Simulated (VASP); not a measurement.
A run of VASP 6.6.1:

Contents of INCAR:

```
  ALGO = Normal
  EDIFF = 1E-6
  ENCUT = 520
  GGA = PE
  ISIF = 2
  ISMEAR = -1
  LASPH = True
  LCHARG = True
  LELF = True
  LREAL = False
  LVHAR = True
  LWAVE = False
  NBANDS = 30
  NELM = 100
  PREC = Accurate
  SIGMA = 0.0124
```

File KPOINTS:

```
k-points
0
Gamma
  5 5 3
```

POSCAR

```
CaAl2Ge2
1.0
    4.1954640000      0.0000000000      0.0000000000
   -2.0977320000      3.6333830000      0.0000000000
    0.0000000000      0.0000000000      7.2103220000
Ca Al Ge
1 2 2
Direct
    0.0000000000      0.0000000000      0.0000000000
    0.3333000000      0.6667000000      0.6293000000
    0.6667000000      0.3333000000      0.3707000000
    0.3333000000      0.6667000000      0.2621700000
    0.6667000000      0.3333000000      0.7378300000
```

Potentials or basis: VASP PAW PBE potentials, release 64 (Ca_sv, Al, Ge_d).

Command:

```console
$ cat potpaw_PBE.64/Ca_sv/POTCAR potpaw_PBE.64/Al/POTCAR potpaw_PBE.64/Ge_d/POTCAR > POTCAR
$ mpirun -np 1 vasp_std > vasp.out
```

Hardware: 1 thread of AMD EPYC 7571 (shared host).

Task: How long does it take, and how much memory?

Result: Wall time 2.4 min on 1 thread of AMD EPYC 7571, with other jobs on the host, peak memory 0.23 GiB. Counts: scf iterations 13, k points 24.
